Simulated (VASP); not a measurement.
# SiOs (Pm-3m) in VASP: single point with r2SCAN

Aim: the single point of SiOs with r2SCAN.

All numbers are computed with VASP 6.6.1; they aren't measurements. Logs are shortened: lines on timing, memory, paths and dates and some standing lists are left out, and cuts for length are marked.

**1. The cell of the first run**

Symmetry: Pm-3m, No. 221, cubic system. Conventional cell: a = 2.936 Å, b = 2.936 Å, c = 2.936 Å, α = 90.00°, β = 90.00°, γ = 90.00°. Within 3.4 Å of Si (site symmetry m-3m) lie 8 Os at 2.54 Å and 6 Si at 2.94 Å. Within 3.4 Å of Os (site symmetry m-3m) lie 8 Si at 2.54 Å and 6 Os at 2.94 Å.

**2. Single point, r2SCAN**

POSCAR

```
SiOs
1.0
    2.9358466618      0.0000000000      0.0000000000
    0.0000000000      2.9358466618      0.0000000000
    0.0000000000      0.0000000000      2.9358466618
Si Os
1 1
Direct
    0.5000000000      0.5000000000      0.5000000000
    0.0000000000      0.0000000000      0.0000000000
```

INCAR.step1

```
ALGO = Normal
EDIFF = 1E-5
ENCUT = 550
GGA = PE
GGA_COMPAT = False
ISMEAR = -1
LASPH = True
LCHARG = False
LREAL = False
LWAVE = True
NBANDS = 17
NELM = 120
PREC = Accurate
SIGMA = 0.08
```

INCAR.step2

```
ALGO = Normal
EDIFF = 1E-6
ENCUT = 550
GGA_COMPAT = False
ISIF = 2
ISMEAR = -1
ISTART = 1
LASPH = True
LCHARG = False
LMIXTAU = True
LREAL = False
LWAVE = False
METAGGA = R2SCAN
NBANDS = 17
NELM = 120
PREC = Accurate
SIGMA = 0.08
```

KPOINTS

```
k-points
0
Gamma
  14 14 14
```

Potentials or basis: VASP PAW PBE potentials, release 64 (Si, Os_sv_GW).

Run with:

```console
$ cat potpaw_PBE.64/Si/POTCAR potpaw_PBE.64/Os_sv_GW/POTCAR > POTCAR
$ cp INCAR.step1 INCAR
$ mpirun -np 1 vasp_std > vasp.out
$ cp INCAR.step2 INCAR
$ mpirun -np 1 vasp_std > vasp.out
```

OUTCAR:

```text
EDIFF = 1E-6
   ENCUT = 550
   ISIF = 2
   ISMEAR = -1
   ISTART = 1
   LASPH = True
   LREAL = False
   METAGGA = R2SCAN
   NELM = 120
   PREC = Accurate

 ion  position               nearest neighbor table
   1  0.500  0.500  0.500-   2 2.54   2 2.54   2 2.54   2 2.54   2 2.54   2 2.54   2 2.54   2 2.54

   2  0.000  0.000  0.000-   1 2.54   1 2.54   1 2.54   1 2.54   1 2.54   1 2.54   1 2.54   1 2.54

  LATTYP: Found a simple cubic cell.
 ALAT       =     2.9358466618

  Lattice vectors:

 A1 = (   2.9358466618,   0.0000000000,   0.0000000000)
 A2 = (   0.0000000000,   2.9358466618,   0.0000000000)
 A3 = (   0.0000000000,   0.0000000000,   2.9358466618)

Analysis of symmetry for initial positions (statically):
=====================================================================
 Subroutine PRICEL returns:
 Original cell was already a primitive cell.

 Routine SETGRP: Setting up the symmetry group for a
 simple cubic supercell.

 Subroutine GETGRP returns: Found 48 space group operations
 (whereof 48 operations were pure point group operations)
 out of a pool of 48 trial point group operations.

The static configuration has the point symmetry O_h .

Analysis of symmetry for dynamics (positions and initial velocities):
=====================================================================
 Subroutine PRICEL returns:
 Original cell was already a primitive cell.

 Routine SETGRP: Setting up the symmetry group for a
 simple cubic supercell.

 Subroutine GETGRP returns: Found 48 space group operations
 (whereof 48 operations were pure point group operations)
 out of a pool of 48 trial point group operations.

The dynamic configuration has the point symmetry O_h .

 Subroutine INISYM returns: Found 48 space group operations
 (whereof 48 operations are pure point group operations),
 and found     1 'primitive' translations

----------------------------------------------------------------------------------------

                                     Primitive cell

  volume of cell :      25.3046
[... 73 lines left out ...]
   total plane-waves  NPLWV =  13824
   dimension x,y,z NGX =    24 NGY =   24 NGZ =   24
   dimension x,y,z NGXF=    48 NGYF=   48 NGZF=   48
   ions per type =               1   1
   NGX,Y,Z   is equivalent  to a cutoff of  13.59, 13.59, 13.59 a.u.
   NGXF,Y,Z  is equivalent  to a cutoff of  27.18, 27.18, 27.18 a.u.
 SYSTEM =  unknown system
   PREC   = accura    normal or accurate (medium, high low for compatibility)
   ISTART =      1    job   : 0-new  1-cont  2-samecut
   ICHARG =      0    charge: 1-file 2-atom 10-const
   ISPIN  =      1    spin polarized calculation?
   LNONCOLLINEAR =      F non collinear calculations
   LSORBIT =      F    spin-orbit coupling
   LASPH  =      T    aspherical Exc in radial PAW
   ENCUT  =  550.0 eV  40.42 Ry    6.36 a.u.   5.61  5.61  5.61*2*pi/ulx,y,z
   NELM   =    120;   NELMIN=  2; NELMDL=  0     # of ELM steps
   EDIFF  = 0.1E-05   stopping-criterion for ELM
   LREAL  =      F    real-space projection
   EDIFFG = 0.1E-04   stopping-criterion for IOM
   NSW    =      0    number of steps for IOM
   IBRION =     -1    ionic relax: 0-MD 1-quasi-New 2-CG
   NFREE  =      0    steps in history (QN), initial steepest desc. (CG)
   ISIF   =      2    stress and relaxation
   ISYM   =      2    0-nonsym 1-usesym 2-fastsym
   POTIM  = 0.5000    time-step for ionic-motion
   TEBEG  =    0.0;   TEEND  =   0.0 temperature during run
   PSTRESS=    0.0 pullay stress
   NELECT =      20.0000    total number of electrons
   NUPDOWN=      -1.0000    fix difference up-down
   EMIN   =  10.00;   EMAX   =-10.00  energy-range for DOS
   EFERMI =   0.00;   METHOD = LEGACY
   ISMEAR =    -1;   SIGMA  =   0.08  broadening in eV -4-tet -1-fermi 0-gaus
   EFERMI_NEDOS =   21; number of points for ismear=-14 and -15
   IALGO  =     38    algorithm
   IMIX   =      4    mixing-type and parameters
     AMIX     =   0.40;   BMIX     =  1.00
     AMIX_MAG =   1.60;   BMIX_MAG =  1.00
  volume/ion in A,a.u.               =      12.65        85.38
  Fermi-wavevector in a.u.,A,eV,Ry     =   1.513624  2.860335 31.171749  2.291059
  Thomas-Fermi vector in A             =   2.623391
   LORBIT       =      0    0 simple, 1 ext, 2 COOP (PROOUT), +10 PAW based schemes
   METAGGA = R2SCAN    functional components
   LHFCALC =     F    Hartree Fock is set to
   AEXX    =    0.0000 exact exchange contribution
   IVDW    =     0    specifies the selected vdW correction
   LEPSILON=     F    determine dielectric tensor
   LRPA    =     F    only Hartree local field effects (RPA)
 non-spin polarized calculation
  energy-cutoff  :      550.00
  volume of cell :       25.30
 maximum number of plane-waves:       768
 NGX is ok and might be reduce to    24
   NGX = 11   NGY = 11   NGZ = 11

 number of electron      19.9999998 magnetization

 Free energy of the ion-electron system (eV)
  ---------------------------------------------------
  ext. energy  EPLUGINS =         0.00000000
  ---------------------------------------------------
  free energy    TOTEN  =       -63.55098466 eV

  energy without entropy =      -63.54475876  energy(sigma->0) =      -63.54787171

 E-fermi :  13.7647     XC(G=0): -14.6924

 val. band max:       13.7050284911   @ k =   0.4286   0.4286   0.3571
 cond. band min:      13.7833548472   @ k =   0.5000   0.4286   0.3571
 fundamental gap:      0.0783263561
 Fermi energy:        13.7646539179

 k-point     1 :       0.0000    0.0000    0.0000
  band No.  band energies     occupation
      1     -74.6354      2.00000
      2     -33.3660      2.00000
      3     -33.3660      2.00000
      4     -33.3660      2.00000
      5      -1.2374      2.00000
      6       7.8271      2.00000
[... 457 lines left out ...]
      4     -33.3336      2.00000
      5       2.0763      2.00000
      6       6.1883      2.00000
[... 9 lines left out ...]
     16      26.0808      0.00000
     17      27.8399      0.00000

 [... further k-points ...]
[... 5 lines left out ...]
  --------------------------------------------------------------------------------------
  -------------------------------------------------------------------------------------
  Total       -0.1805528     -0.1805528     -0.1805528      0.0000000     -0.0000000      0.0000000
  in kB      -11.4318053    -11.4318053    -11.4318053      0.0000000     -0.0000000      0.0000000
  external PRESSURE =     -11.4318053 kB  Pullay stress =       0.0000000 kB

 VOLUME and BASIS-vectors are now :
 -----------------------------------------------------------------------------
  energy-cutoff  :      550.00
  volume of cell :       25.30
      direct lattice vectors                 reciprocal lattice vectors
     2.935846662  0.000000000  0.000000000     0.340617244  0.000000000  0.000000000
     0.000000000  2.935846662  0.000000000     0.000000000  0.340617244  0.000000000
     0.000000000  0.000000000  2.935846662     0.000000000  0.000000000  0.340617244

 POSITION                                       TOTAL-FORCE (eV/Angst)
 -----------------------------------------------------------------------------------
      1.46792      1.46792      1.46792         0.000000      0.000000      0.000000
      0.00000      0.00000      0.00000         0.000000      0.000000      0.000000
 -----------------------------------------------------------------------------------
    total drift:                               -0.000000      0.000000      0.000000

  FREE ENERGIE OF THE ION-ELECTRON SYSTEM (eV)
  ---------------------------------------------------
  free  energy   TOTEN  =       -63.5509846636 eV

  energy  without entropy=      -63.5447587574  energy(sigma->0) =      -63.54787171
```

It took 50 s on 1 thread of Intel Xeon 6975P-C (Granite Rapids), shared host; peak memory 0.19 GiB.

What came out:

```yaml
Free_energy: -63.5510 eV
Pressure: -1.1 GPa
Band_gap_on_the_k_mesh: zero (bands 10 and 11 overlap by 2.07 eV)
```

Caveat: the PAW data sets were made with another functional, which shifts forces and pressure a little; spin-orbit coupling is left out, which moves the levels of the heavy elements.
